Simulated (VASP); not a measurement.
# Settings for InP: self-consistent run

InP, Imm2 (no. 44), 2 atoms in the cell. R2SCANh; PAW potentials In_d, P (PBE set). VASP 6.6.1. The cell is changed on purpose: last atom moved by 0.05 Å along z, cell strained by +1.0% along z.

Wanted: energy within 2 meV/atom; forces within 0.01 eV/Å.

What the run is for: forces; Accuracy asked: standard.

POSCAR:
```
InP
1.0
    0.0000000000      2.9305000000      2.9598050000
    2.9305000000      0.0000000000      2.9598050000
    2.9305000000      2.9305000000      0.0000000000
In P
1 1
Direct
    0.0000000000      0.0000000000      0.0000000000
    0.7585309700      0.7585309700      0.7414690300
```

The series start from Plane-wave cutoff (eV): 330; k-point mesh: 4 × 4 × 4; FFT grid for exact exchange (PRECFOCK): Normal; Reduction of the exchange mesh (NKRED): 1; Precision mode (PREC): Accurate; Electronic threshold (eV): 1e-6; Bands in all (NBANDS): 19; Aspherical gradient terms in the spheres (LASPH): yes; Electronic algorithm: ALGO=Normal; Treatment of q = 0 in exact exchange (HFRCUT): HFRCUT=0. Each series keeps the choices made before it, and each single choice may use up half of a tolerance. Times cover all steps of a run.

## Plane-wave cutoff (eV)

| Plane-wave cutoff (eV) | Energy less reference (meV/atom) | Forces, largest deviation (eV/Å) | Time (s) |
|---|---|---|---|
| 260 | 2.6 | 0.000 | 74 |
| 290 | 2.7 | 0.000 | 73 |
| 330 | 2.2 | 0.000 | 93 |
| 380 | 1.3 | 0.000 | 93 |
| 460 | 0.7 | 0.000 | 120 |
| 580 (reference) | 0.0 | 0.000 | 225 |

Chosen: 460, the loosest value from which every tighter one stays within half of the tolerance.

## k-point mesh

| k-point mesh | Energy less reference (meV/atom) | Forces, largest deviation (eV/Å) | Time (s) |
|---|---|---|---|
| 2 × 2 × 2 | 818.0 | 0.019 | 14 |
| 4 × 4 × 4 | 36.6 | 0.002 | 120 |
| 6 × 6 × 6 (reference) | 0.0 | 0.000 | 634 |
| 8 × 8 × 8 | ran out of time | ran out of time | 3668 |

Chosen: 6 × 6 × 6; the next looser run is off by more than half of the tolerance, so convergence isn't shown beyond this value.

## FFT grid for exact exchange (PRECFOCK)

| FFT grid for exact exchange (PRECFOCK) | Energy less reference (meV/atom) | Forces, largest deviation (eV/Å) | Time (s) |
|---|---|---|---|
| Fast | 0.0 | 0.000 | 402 |
| Normal | 0.0 | 0.000 | 634 |
| Accurate (reference) | 0.0 | 0.000 | 1886 |

Chosen: Fast.

## All choices together

| Input | Energy less reference (meV/atom) | Forces, largest deviation (eV/Å) | Time (s) |
|---|---|---|---|
| the program's defaults (naive) | 38.4 | 0.003 | 19 |
| chosen settings | 0.6 | 0.000 | 402 |
| reference settings throughout | 0.0 | 0.000 | 3157 |

The chosen settings stay within the tolerance of the reference run, but the reference itself isn't shown to be converged in: k-point mesh, Electronic threshold (eV), Bands in all (NBANDS).

Values of the reference run: Forces: 0, 0, 0.4144, 0, 0, -0.4144 eV/Å.

## The input

INCAR.step1:
```
SYSTEM = InP
ISMEAR = 0 ; SIGMA = 0.03
LWAVE = .True. ; LCHARG = .False.
ISIF = 2 ; PREC = Accurate
LASPH = .True. ; LREAL = .False.
ALGO = Normal ; EDIFF = 1E-5
NELM = 120 ; GGA_COMPAT = .False.
ENCUT = 460 ; EFERMI = MIDGAP
GGA = PE ; KPAR = 8
NBANDS = 19
```

INCAR.step2, as INCAR.step1 but for:
```
- LWAVE = .True.
- EDIFF = 1E-5
- GGA = PE
+ METAGGA = R2SCAN
+ LHFCALC = .True.
+ AEXX = 0.1
+ LWAVE = .False.
+ EDIFF = 1E-6
+ LMIXTAU = .True.
+ PRECFOCK = Fast
+ ISTART = 1
+ HFRCUT = 0
```

KPOINTS:
```
Automatic mesh
0
Gamma
  6 6 6
  0 0 0
```

Commands (each step's output is kept before the next begins):
```
cat potpaw_PBE.64/In_d/POTCAR potpaw_PBE.64/P/POTCAR > POTCAR
cp INCAR.step1 INCAR
mpirun -np 8 vasp_std > vasp.out
cp INCAR.step2 INCAR
mpirun -np 8 vasp_std > vasp.out
```

The chosen input took VASP 6.6.1 402 s on 8 cores (Intel Xeon Platinum 8488C (Sapphire Rapids)), a shared host.

## An input that fails: too few bands

VASP's message: The number of bands is not sufficient to hold all electrons. I am sorry, but this calculation does not make sense. If you want to calculate only selected states, you need to set either EFERMI or EREF. EREF specifies around which energy states are supposed to be calculated. I found NBANDS = 8, NELECT = ….

Changes against the starting input:
```
- NELM = 120
- NBANDS = 19
+ NELM = 71
+ NBANDS = 8
```
